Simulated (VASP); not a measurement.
Here is a VASP 6.6.1 calculation.

Contents of INCAR:

```
PREC     = Accurate       # precision mode
ENCUT    = 520            # plane-wave cutoff, eV
EDIFF    = 1E-7           # SCF threshold, eV
ISMEAR   = -1             # smearing method
SIGMA    = 0.05           # smearing width, eV
LREAL    = False          # projectors in reciprocal space
LASPH    = True           # aspherical terms in the spheres
NELM     = 80             # most SCF steps
ALGO     = Normal         # electronic algorithm
ISIF     = 2              # what is computed and relaxed
LWAVE    = False          # write WAVECAR
LCHARG   = True           # write CHGCAR
GGA      = PS             # functional
LELF     = True           # ELF
LVHAR    = True         
NBANDS   = 18             # bands
```

The input KPOINTS:

```
Automatic mesh
0
Gamma
  5 5 3
```

Contents of POSCAR:

```
TcPt
1.0
    2.7827059200      0.0000000000      0.0000000000
   -1.3913529600      2.4098940200      0.0000000000
    0.0000000000      0.0000000000      4.4858650000
Tc Pt
1 1
Direct
    0.6666666667      0.3333333333      0.0000000000
    0.0000000000      0.0000000000      0.5000000000
```

Potentials or basis: VASP PAW PBE potentials, release 64 (Tc_pv, Pt).

Run with:

```console
$ cat potpaw_PBE.64/Tc_pv/POTCAR potpaw_PBE.64/Pt/POTCAR > POTCAR
$ mpirun -np 1 vasp_std > vasp.out
```

Estimate the pressure.

-13.4 GPa.

Stress tensor (GPa, compression positive):
```
-11.37   0.00   0.00
  0.00 -11.37   0.00
  0.00   0.00 -17.47
```

Caveat: the k points lie up to 0.52 Å⁻¹ apart; the PAW data sets were made with another functional, which shifts forces and pressure a little.

The PBEsol single point behind this (2 atoms in its input) needed 13 s of wall time on one MPI rank of Intel Xeon 6975P-C. The host was shared, so the time is rough.
